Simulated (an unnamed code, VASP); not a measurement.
## MnAs in two plane-wave programs

Aim: how closely do two programs agree when they are given the same cell, functional and k mesh? The cell is taken from a series of runs on this material, whose earlier steps may have relaxed, scaled, displaced or heated it; both programs get it as it stands.

Program: the unnamed code. Level of theory: plane waves, with VASP 6.6.1 beside it; single point at LDA. Results are calculated unless marked as measured.

## (1) The starting structure

Symmetry: P6_3/mmc, No. 194, hexagonal system. Conventional cell: a = 3.710 Å, b = 3.710 Å, c = 5.691 Å, α = 90.00°, β = 90.00°, γ = 120.00°. As has 6 Mn at 2.57 Å nearest. Nearest to Mn lie 6 As at 2.57 Å and 2 Mn at 2.85 Å. Farther neighbours are not listed.

## (2) the unnamed code: single point, LDA

The unnamed code runs on its default PAW (the set named soft_2) files.

A single point gives forces, pressure and levels at one fixed geometry, so differences don't come from the geometry; what else differs is listed under the comparison.

File input.yaml:

```yaml
crystal:
  lattice:
    - [3.71, 0.0, 0.0]
    - [-1.855, 3.212954248, 0.0]
    - [0.0, 0.0, 5.691]
  atoms:
    - { symbol: As, position: [0.6666666667, 0.3333333333, 0.75] }
    - { symbol: As, position: [0.3333333333, 0.6666666667, 0.25] }
    - { symbol: Mn, position: [0.0, 0.0, 0.5], spin: 4.0 }
    - { symbol: Mn, position: [0.0, 0.0, 0.0], spin: 4.0 }
hamiltonian:
  xc: lda
  pseudopotentials: { kind: paw }
magnetization:
  spin_polarized: true
kpoints:
  mp_grid: { grid: [6, 6, 4] }
scf:
  occupations: { method: gaussian, width: 0.03 }
  n_extra_bands: 5
output:
  forces: true
  stress: true
  eigenvalues: true
  write_density: true
  write_potential: true
  elf: true
  volumetric_format: npy
```

Command:

```bash
dft run input.yaml --threads 2 --pin off --max-ram 4608MiB --backend cpu --events-out ev --progress --plain --runs-dir out
```

Numbers of over 12 decimals in the logs are rounded to 6 here.

Output:

```text
Warning: the band count 35 (scf.n_extra_bands) hosts the net moment |M| = 8.0000 μB (N_el = 60) but caps the reachable moment at 2·n_bands − N_el = 10.0000 μB, below the 41 bands that the automatic rule leaves for it — a moment growing past the seed, or the majority channel's smearing tail, pins there with fewer empty majority states than that count leaves; raise or omit scf.n_extra_bands unless the cap is intended
scf.n_extra_bands = 5 over 30 filled bands (N_el = 60.0): the run solves 35 bands
Engine: dft, aarch64-unknown-linux-gnu
Pseudopotentials: kind: paw
Pseudopotential: As, paw, valence charge 15, recommended cutoff 420 eV (normal), As.paw
Pseudopotential: Mn, paw, valence charge 15, recommended cutoff 420 eV (normal), Mn.paw
Functional definition: SPW92
  exchange = slater_x
  correlation = pw_c
Crystal: 4 atoms, lattice volume = 67.837 Å³
Basis set: ecut = 420 eV, 1339 PW (Γ)
Bands: 35, of which v1, the nominal top of the filled ones, is band 30 counted from 1 (29 counted from 0)
Symmetry: 24 space group operations
Space group: P63/mmc (ITA 194), of the structure as read, at distance tolerance 4.1e-5 Å
Magnetic group: BNS 194.263 (UNI 1493), of the structure as read, at distance tolerance 4.1e-5 Å
k-points: 21 of 144
Non-local potential: As, projectors of the file, l = 0: 2, l = 1: 2, l = 2: 3, l = 3: 1
Non-local potential: Mn, projectors of the file, l = 0: 3, l = 1: 2, l = 2: 3, l = 3: 1
PAW form: soft (Blöchl's): semilocal exchange-correlation on the pseudo side does not see the compensation charge
PAW frozen core: As, regenerated for the run's functional, and the local potential with it (the file was generated under x = pbe(κ = 0.804, μ = 0.219515), c = pbe(β = 0.066725))
PAW frozen core: Mn, regenerated for the run's functional, and the local potential with it (the file was generated under x = pbe(κ = 0.804, μ = 0.219515), c = pbe(β = 0.066725))
PAW one-centre angular grid: As, 590 points (default); XC on 64 Gauss nodes
PAW one-centre angular grid: Mn, 590 points (default); XC on 64 Gauss nodes
Initial density: superposition of atomic densities (chi_scale 0.1, normalization cell)
Starting moments: Σ|m| = 8 μB on 2 of 4 sites
Initial wavefunctions: pseudopotential atomic-orbital guess
Functional: x = slater, c = lda
iter 1 solved again at ethr=6.32e-4 eV; its pass at ethr=3.10e-3 eV (dr2=3.79e-1 eV) is discarded
SCF iter   1: F=—  HF=-17228.706254 eV  |F-HF|=—  |Δ(HF+E_count)|=         —  Δρ=3.72e-2 (↑3.72e-2 ↓3.16e-2)  dr2=3.83e-1  dr2_m=6.36e-1  M=6.302 μB ∫|m|=6.917 μB  β_m=0.30  ethr=6.32e-4  ⟨swp⟩=1.0  Hψ=6883  notcnv=0
Mixer restart at iter 1: flushing history
preconditioner: auto → Resta (q_TF=auto, 2.673 Å⁻¹)  ε∞=15.3  [insulator: Δε(μ)=0.052 eV  Ē_g=5.840 eV  σ=0.030 eV  W_gap=0.66  n_scr=22 (ndim 8)  ℏωp=22.1 eV  f_vac=0.000  D(μ)=1.56/eV (n_scr^D=8)  ε∞_Penn≈15.3]
spin=Collinear: Resta preconditioning applied to the charge; magnetization (m = ρ↑ − ρ↓) channel mixes plain (no charge-response kernel on spin).
SCF iter   2: F=—  HF=-17228.951143 eV  |F-HF|=—  |Δ(HF+E_count)|=   2.45e-1  Δρ=2.62e-2 (↑2.05e-2 ↓2.62e-2)  dr2=2.87e-1  dr2_m=2.85e-1  M=6.321 μB ∫|m|=6.916 μB  β_m=0.59  ethr=6.32e-4  ⟨swp⟩=2.0  Hψ=1731  notcnv=0
SCF iter   3: F=—  HF=-17229.981751 eV  |F-HF|=—  |Δ(HF+E_count)|=         —  Δρ=1.40e-2 (↑1.40e-2 ↓1.09e-2)  dr2=9.28e-2  dr2_m=8.05e-2  M=6.136 μB ∫|m|=6.736 μB  β_m=0.59  ethr=4.78e-4  ⟨swp⟩=3.0  Hψ=3053  notcnv=0
Mixer restart at iter 3: flushing history
SCF iter   4: F=—  HF=-17229.990470 eV  |F-HF|=—  |Δ(HF+E_count)|=   8.72e-3  Δρ=8.18e-3 (↑3.35e-3 ↓8.18e-3)  dr2=8.59e-2  dr2_m=1.42e-2  M=6.101 μB ∫|m|=6.719 μB  β_m=0.78  ethr=1.55e-4  ⟨swp⟩=2.4  Hψ=2780  notcnv=0  defer=14
SCF iter   5: F=—  HF=-17230.002411 eV  |F-HF|=—  |Δ(HF+E_count)|=   1.19e-2  Δρ=7.73e-3 (↑7.73e-3 ↓2.03e-3)  dr2=2.67e-2  dr2_m=9.38e-3  M=6.061 μB ∫|m|=6.655 μB  β_m=0.79  ethr=1.43e-4  ⟨swp⟩=2.8  Hψ=2199  notcnv=0  defer=14
SCF iter   6: F=—  HF=-17229.990558 eV  |F-HF|=—  |Δ(HF+E_count)|=   1.19e-2  Δρ=2.09e-3 (↑1.07e-3 ↓2.09e-3)  dr2=5.17e-3  dr2_m=3.37e-4  M=6.077 μB ∫|m|=6.664 μB  β_m=0.89  ethr=4.45e-5  ⟨swp⟩=2.3  Hψ=3032  notcnv=0  defer=19
SCF iter   7: F=—  HF=-17229.994701 eV  |F-HF|=—  |Δ(HF+E_count)|=   4.14e-3  Δρ=8.45e-4 (↑5.77e-4 ↓8.45e-4)  dr2=1.39e-3  dr2_m=3.94e-5  M=6.096 μB ∫|m|=6.695 μB  β_m=0.95  ethr=8.61e-6  ⟨swp⟩=2.0  Hψ=2507  notcnv=0  defer=20
SCF iter   8: F=—  HF=-17229.995091 eV  |F-HF|=—  |Δ(HF+E_count)|=   3.89e-4  Δρ=2.38e-4 (↑2.38e-4 ↓1.90e-4)  dr2=1.42e-4  dr2_m=8.16e-7  M=6.093 μB ∫|m|=6.690 μB  β_m=0.86  ethr=2.31e-6  ⟨swp⟩=2.0  Hψ=2058  notcnv=0  defer=20
SCF iter   9: F=—  HF=-17229.995117 eV  |F-HF|=—  |Δ(HF+E_count)|=   2.59e-5  Δρ=1.07e-4 (↑1.07e-4 ↓3.89e-5)  dr2=6.81e-6  dr2_m=2.39e-6  M=6.092 μB ∫|m|=6.689 μB  β_m=0.81  ethr=2.37e-7  ⟨swp⟩=2.0  Hψ=2392  notcnv=0  defer=20
SCF iter  10: F=—  HF=-17229.995114 eV  |F-HF|=—  |Δ(HF+E_count)|=   2.47e-6  Δρ=2.26e-5 (↑9.41e-6 ↓2.26e-5)  dr2=8.11e-7  dr2_m=3.82e-8  M=6.092 μB ∫|m|=6.689 μB  β_m=0.84  ethr=1.13e-8  ⟨swp⟩=2.0  Hψ=2381  notcnv=0  defer=20
SCF iter  11: F=—  HF=-17229.995114 eV  |F-HF|=—  |Δ(HF+E_count)|=   2.93e-7  Δρ=4.79e-6 (↑4.79e-6 ↓4.52e-6)  dr2=1.73e-8  dr2_m=8.98e-9  M=6.092 μB ∫|m|=6.689 μB  β_m=0.92  ethr=1.35e-9  ⟨swp⟩=2.0  Hψ=1863  notcnv=0  defer=20
SCF iter  12: F=-17229.995114 eV  HF=-17229.995114 eV  |F-HF|=7.87e-9  |Δ(HF+E_count)|=   1.78e-8  Δρ=2.18e-6 (↑1.46e-6 ↓2.18e-6)  dr2=9.53e-9  dr2_m=1.33e-10  M=6.092 μB ∫|m|=6.689 μB  ethr=2.88e-11  ⟨swp⟩=6.8  Hψ=7923  notcnv=0
SCF 1 converged in 12 iterations: F = -17229.995114 eV  dr2 = 9.53e-9
  greatest PAW one-centre occupation: 1.003 electrons in one spin orbital (limit 2), on the Mn atom at site 3 (counted from 0), in its partial waves of l = 1
SCF converged after 12 iterations
Magnetization: 6.0920 μB (33.0460 up, 26.9540 down)
Absolute magnetization: 6.6865 μB (∫|ρ↑−ρ↓|, with the PAW one-centre terms)
Spin contamination: 0.2046 ħ² per cell (⟨S²⟩ above its minimum at these occupations)
Per-site moments (μB) at R_I (Å): [(-0.101931, 1.060715), (-0.101931, 1.060715), (3.024569, 1.060715), (3.024569, 1.060715)]
Free energy (F): -17229.995114 eV
Harris-Foulkes:  -17229.995114 eV  (|F-HF|=7.87e-9)
Internal energy: -17229.993839 eV  (E = F + TS)
E sigma→0 (E₀):  -17229.994477 eV
Entropy (-TS):   -0.001275 eV (-0.319 meV/atom)
Fermi energy:    12.876256 eV
--- Per-component energies (eV) ---
  E_band       = -930.869504
  E_kinetic    = 814.819393
  E_local      = -7154.975684  (includes V_loc(G=0)·N_el)
  E_nonlocal   = -829.439533
  E_hartree    = 3420.475950
  E_xc         = -381.835933
  E_vxc        = -447.352814  (∫ρ·V_xc dr)
  E_paw        = -5999.199530  (= ΣΔE_a)
  E_vpaw       = -154.866773  (= ΣTr[D̂ρ^β])
  E_aug_tail   = -0.000005  (compensation charges beyond the density's cutoff)
  E_ewald      = -7104.756863
  E_core_change = 4.918366  (= ΣΔE_core)
  E_smearing   = -0.001275  (= −TS)
  E_closure    = 0.000000  (closes the sum)
  Σ components = -17229.995114   (vs F -17229.995114, Δ=0.00e0)
--- Forces (eV/Å), atoms counted from 1 ---
  atom   1  As    -0.00000000     0.00000000     0.00000000
  atom   2  As    -0.00000000    -0.00000000    -0.00000000
  atom   3  Mn     0.00000000    -0.00000000     0.00000000
  atom   4  Mn     0.00000000    -0.00000000     0.00000000
  max |Σ_I F_I| component: 2.31e-18 eV/Å
--- Stress (GPa, compression-positive) ---
      -12.302629       0.000000       0.000000
        0.000000     -12.302629      -0.000000
        0.000000      -0.000000     -14.659313
  P = ⅓ Tr σ = -13.0882 GPa (-130.882 kbar)
--- Band table (eV; the first three rows and the last of 42) ---
  k-point 0 ↑: bands = [... 26 lower, 10.3743, 10.3743, 11.2441, 11.2441, 12.6023, 13.4279, 13.4279, 14.3269, ... 1 higher]
  k-point 1 ↑: bands = [... 26 lower, 10.2862, 10.2862, 10.9581, 10.9581, 12.2621, 13.0515, 13.9945, 13.9945, ... 1 higher]
  k-point 2 ↑: bands = [... 26 lower, 10.5711, 10.5711, 10.5711, 10.5711, 11.9218, 11.9218, 14.9397, 14.9397, ... 1 higher]
  k-point 20 ↓: bands = [... 26 lower, 13.1836, 13.1836, 13.3785, 13.3785, 13.9968, 13.9968, 14.2021, 14.2021, ... 1 higher]
```

The job ended after 6.5 s (2 threads of Arm Neoverse V2, shared host; peak memory 0.4 GiB).

In the SCF lines HF is the Harris–Foulkes energy and dr2 the Hartree energy of the density residual, in eV; the loop may stop once dr2 is under the threshold and the program's other checks hold. Hψ counts applications of the Hamiltonian.

The run ends at a pressure of -13.09 GPa.

## (3) VASP: single point, LDA

The same cell, functional (in two slightly different forms), mesh and smearing now go to VASP, with its own data sets and cutoff.

Lines of VASP's logs that name or quote its potential files are left out.

File INCAR:

```
SYSTEM = MnAs
PREC = Accurate
ENCUT = 400
EDIFF = 1E-06
NELM = 100
ISMEAR = 0
SIGMA = 0.03
LREAL = .FALSE.
ALGO = Normal
GGA = CA
NBANDS = 30
ISPIN = 2
MAGMOM = -0.1 -0.1 3.02 3.02
LASPH = .TRUE.
LMAXMIX = 4
LORBIT = 11
LWAVE = .FALSE.
LCHARG = .FALSE.
KPAR = 2
ISIF = 2
```

File POSCAR:

```
MnAs
1.0
    3.7100000000      0.0000000000      0.0000000000
   -1.8550000000      3.2129542480      0.0000000000
    0.0000000000      0.0000000000      5.6910000000
As Mn
2 2
Direct
    0.6666666667      0.3333333333      0.7500000000
    0.3333333333      0.6666666667      0.2500000000
    0.0000000000      0.0000000000      0.5000000000
    0.0000000000      0.0000000000      0.0000000000
```

File KPOINTS:

```
Automatic mesh
0
Gamma
6 6 4
0 0 0
```

PAW data sets: As and Mn_pv (LDA family, release 64).

Command:

```bash
mpirun -np 2 vasp_std
```

Output:

```text
[banner, memory and clock lines left out]
running    2 mpi-ranks, on    1 nodes
 distrk:  each k-point on    1 cores,    2 groups
 distr:  one band on    1 cores,    1 groups

 POSCAR found type information on POSCAR AsMn
 POSCAR found :  2 types and       4 ions
 LDA part: xc-table for (Slater(with rela. corr.)+CA(PZ))
 , standard interpolation
 POSCAR, INCAR and KPOINTS ok, starting setup
 FFT: planning ... GRIDC
 FFT: planning ... GRID_SOFT
 FFT: planning ... GRID
 WAVECAR not read
 entering main loop
       N       E                     dE             d eps       ncg     rms          rms(c)
DAV:   1     0.302734461442E+03    0.30273E+03   -0.16655E+04  2720   0.106E+03
DAV:   2    -0.162310699152E+02   -0.31897E+03   -0.30324E+03  2570   0.335E+02
DAV:   3    -0.336957252443E+02   -0.17465E+02   -0.17062E+02  2942   0.871E+01
DAV:   4    -0.339912612242E+02   -0.29554E+00   -0.29496E+00  2772   0.112E+01
DAV:   5    -0.339950277301E+02   -0.37665E-02   -0.37664E-02  2878   0.139E+00    0.172E+01
DAV:   6    -0.360221011070E+02   -0.20271E+01   -0.28613E+01  2694   0.563E+01    0.246E+01
DAV:   7    -0.309347702546E+02    0.50873E+01   -0.15118E+01  2706   0.410E+01    0.510E+00
DAV:   8    -0.309738313889E+02   -0.39061E-01   -0.68725E-01  2652   0.432E+00    0.257E+00
DAV:   9    -0.309695218107E+02    0.43096E-02   -0.84406E-02  2826   0.245E+00    0.150E+00
DAV:  10    -0.309752808812E+02   -0.57591E-02   -0.17908E-02  2702   0.851E-01    0.795E-01
DAV:  11    -0.309752339548E+02    0.46926E-04   -0.32213E-03  2800   0.461E-01    0.454E-01
DAV:  12    -0.309755960714E+02   -0.36212E-03   -0.10914E-03  2798   0.277E-01    0.146E-01
DAV:  13    -0.309756267296E+02   -0.30658E-04   -0.17151E-04  2770   0.932E-02    0.594E-02
DAV:  14    -0.309756218948E+02    0.48348E-05   -0.20874E-05  2802   0.325E-02    0.241E-02
DAV:  15    -0.309756219772E+02   -0.82320E-07   -0.26218E-06  2338   0.155E-02
   1 F= -.30975622E+02 E0= -.30974162E+02  d E =-.291947E-02  mag=     5.8645
```

Hardware: 2 MPI ranks of Intel Xeon Platinum 8559C (Emerald Rapids), shared host.

Parts of OUTCAR (step 3):

```text
ion  position               nearest neighbor table
   1  0.667  0.333  0.750-   3 2.57   4 2.57   3 2.57   4 2.57   3 2.57   4 2.57
   2  0.333  0.667  0.250-   3 2.57   4 2.57   3 2.57   4 2.57   3 2.57   4 2.57
   3  0.000  0.000  0.500-   1 2.57   2 2.57   2 2.57   1 2.57   1 2.57   2 2.57   4 2.85   4 2.85

  LATTYP: Found a hexagonal cell.
 ALAT       =     3.7100000000
 C/A-ratio  =     1.5339622642

 Subroutine GETGRP returns: Found 24 space group operations
 (whereof 12 operations were pure point group operations)

The static configuration has the point symmetry D_3d.
 The point group associated with its full space group is D_6h.

 Found     21 irreducible k-points:

   k-points           NKPTS =     21   k-points in BZ     NKDIM =     21   number of bands    NBANDS=     30

   dimension x,y,z NGX =    24 NGY =   24 NGZ =   40
   dimension x,y,z NGXF=    48 NGYF=   48 NGZF=   80

   ENCUT  =  400.0 eV  29.40 Ry    5.42 a.u.   6.05  6.05  9.28*2*pi/ulx,y,z

   NELECT =      36.0000    total number of electrons

 k-points in reciprocal lattice and weights: Automatic mesh
   0.00000000  0.00000000  0.00000000       0.007
   0.16666667  0.00000000  0.00000000       0.042
   0.33333333 -0.00000000  0.00000000       0.042
   0.50000000  0.00000000  0.00000000       0.021
   0.16666667  0.16666667  0.00000000       0.042
   0.33333333  0.16666667  0.00000000       0.083
   0.33333333  0.33333333  0.00000000       0.014
   0.00000000  0.00000000  0.25000000       0.014
   0.16666667  0.00000000  0.25000000       0.083
[...]
0.33333333  0.16666667  0.50000000       0.083
   0.33333333  0.33333333  0.50000000       0.014

 average (electrostatic) potential at core
       1 -51.4794       2 -51.4794       3 -68.7359       4 -68.7359

 E-fermi :   6.5782

 spin component 1
 k-point     1 :       0.0000    0.0000    0.0000
  band No.  band energies     occupation
    ...
     15       4.2298      1.00000
     16       4.2298      1.00000
     17       5.1080      1.00000
     18       5.1080      1.00000
     19       6.4542      1.00000
     20       7.2065      0.00000
     21       7.2065      0.00000
     22       8.0981      0.00000
     23       9.5885      0.00000
     24       9.5885      0.00000
    ...

 k-point     2 :       0.1667    0.0000    0.0000
  band No.  band energies     occupation
    ...
     16       4.3513      1.00000
     17       5.0023      1.00000
     18       5.0976      1.00000
     19       5.8385      1.00000
     20       6.3789      1.00000
     21       6.7248      0.00000
     22       8.0488      0.00000
     23       8.5009      0.00000
     24       9.5448      0.00000
     25      11.7516      0.00000
    ...

 k-point     3 :       0.3333   -0.0000    0.0000
  band No.  band energies     occupation
    ...
     17       4.8749      1.00000
     18       5.0693      1.00000
     19       5.0797      1.00000
     20       5.6383      1.00000
     21       5.9911      1.00000
     22       6.6826      0.00000
     23       8.3790      0.00000
     24       9.7414      0.00000
     25      11.4523      0.00000
     26      12.4025      0.00000
    ...

 k-point     4 :       0.5000    0.0000    0.0000
  band No.  band energies     occupation
    ...
     18       4.8145      1.00000
     19       4.8520      1.00000
     20       5.0752      1.00000
     21       5.3255      1.00000
     22       6.2917      1.00000
     23       7.8965      0.00000
     24       9.8634      0.00000
     25      11.4310      0.00000
     26      11.6113      0.00000
     27      12.5906      0.00000
    ...

 k-point     5 :       0.1667    0.1667    0.0000
  band No.  band energies     occupation
    ...
     17       4.9185      1.00000
     18       5.0660      1.00000
     19       5.0700      1.00000
     20       5.7782      1.00000
     21       6.2067      1.00000
     22       8.0885      0.00000
     23       8.1622      0.00000
     24       8.5727      0.00000
     25      11.8933      0.00000
     26      13.3889      0.00000
    ...

 k-point     6 :       0.3333    0.1667    0.0000
  band No.  band energies     occupation
    ...
     17       4.8616      1.00000
     18       4.9879      1.00000
     19       5.0315      1.00000
     20       5.0446      1.00000
     21       5.6875      1.00000
     22       6.8956      0.00000
     23       7.7492      0.00000
     24       8.1724      0.00000
     25      10.6017      0.00000
     26      12.9489      0.00000
    ...

  Total       -6.0442503     -6.0442503     -7.0190979      0.0000000     -0.0000000     -0.0000000
  in kB     -142.7532442   -142.7532442   -165.7772185      0.0000000     -0.0000000     -0.0000000
  external PRESSURE =    -150.4279023 kB  Pullay stress =       0.0000000 kB

  energy-cutoff  :      400.00
  volume of cell :       67.84
      direct lattice vectors                 reciprocal lattice vectors
     3.710000000  0.000000000  0.000000000     0.269541779  0.155620019  0.000000000
    -1.855000000  3.212954248  0.000000000     0.000000000  0.311240037  0.000000000
     0.000000000  0.000000000  5.691000000     0.000000000  0.000000000  0.175716043

 POSITION                                       TOTAL-FORCE (eV/Angst)
 -----------------------------------------------------------------------------------
      1.85500      1.07098      4.26825         0.000000     -0.000000      0.000000
     -0.00000      2.14197      1.42275        -0.000000      0.000000      0.000000
      0.00000      0.00000      2.84550         0.000000      0.000000      0.000000
      0.00000      0.00000      0.00000         0.000000      0.000000      0.000000
 -----------------------------------------------------------------------------------
    total drift:                               -0.000000      0.000000     -0.000000

  FREE ENERGIE OF THE ION-ELECTRON SYSTEM (eV)
  ---------------------------------------------------
  free  energy   TOTEN  =       -30.9756219772 eV

  energy  without entropy=      -30.9727025105  energy(sigma->0) =      -30.97416224

 total charge
# of ion       s       p       d       tot
------------------------------------------
    1        1.228   1.500   0.051   2.779
    2        1.228   1.500   0.051   2.779
    3        0.282   6.236   5.093  11.611
    4        0.282   6.236   5.093  11.611
--------------------------------------------------
tot          3.019  15.473  10.287  28.780

 magnetization (x)
# of ion       s       p       d       tot
------------------------------------------
    1        0.005  -0.107   0.007  -0.095
    2        0.005  -0.107   0.007  -0.095
    3        0.029   0.018   2.897   2.944
    4        0.029   0.018   2.897   2.944
--------------------------------------------------
tot          0.068  -0.178   5.808   5.698

[... 6 further parts left out ...]
```

The magnetic state follows from one typed start and may not be the lowest. The k-mesh is coarse for a metal.

## (4) Differences

Known differences besides the potentials themselves: VASP starts from the moments at which the unnamed code ended; the two LDA forms differ slightly; the data sets hold 60 valence electrons in the unnamed code (default PAW (the set named soft_2) files) and 36 in VASP; the cutoff is 420 eV in the unnamed code and 400 eV in VASP; VASP's log shows a relativistic correction to its local exchange, the unnamed code's none; site moments are counted in spheres of each program's own size. Total energies have different zeros and are not compared.

The two programs side by side:

```csv
quantity,unnamed code,VASP,difference
pressure (GPa),-13.09,-15.04,+1.95
total moment (μB),6.09,5.86,+0.23
moment on Mn3 (μB),3.02,2.94,+0.08
moment on Mn4 (μB),3.02,2.94,+0.08
moment on As1 (μB),-0.10,-0.10,-0.01
moment on As2 (μB),-0.10,-0.10,-0.01
```

## (5) Other set-ups

Further runs change the set-up of one program: the unnamed code's method, potentials or start, or VASP's data sets, cutoff or form of LDA. The table gives the unnamed code less VASP for each quantity, since a change that brings one quantity closer may part another.

```csv
run,pressure (GPa),total moment (μB)
as above,2.0,0.23
VASP with the data sets As_GW and Mn_sv_GW and a cutoff of 620 eV,2.2,0.23
```

## (6) Outcome

```yaml
difference_in_pressure_single_point_lda: 2.0 GPa
```

The difference in pressure is 2.0 GPa (single point, LDA), beyond the 1 GPa picked in this series as the mark of a large difference. For single point, LDA, no further run moves any of the tabulated differences by more than a quarter of its size. How closely two codes agree says nothing of how well the functional describes the real material.

[Lines on the potential files, build, host, timing and source positions are cut from VASP's logs without a mark.]

[Logs are printed without paths, hosts, clocks, repeated set-up lines and the standing remarks that a program may print on its own settings, such as how far it seeks lower states.]

[Hosts, paths, dates, database ids (printed as entryN), source tags and the programs' standing remarks are cut or masked in the printed files.]
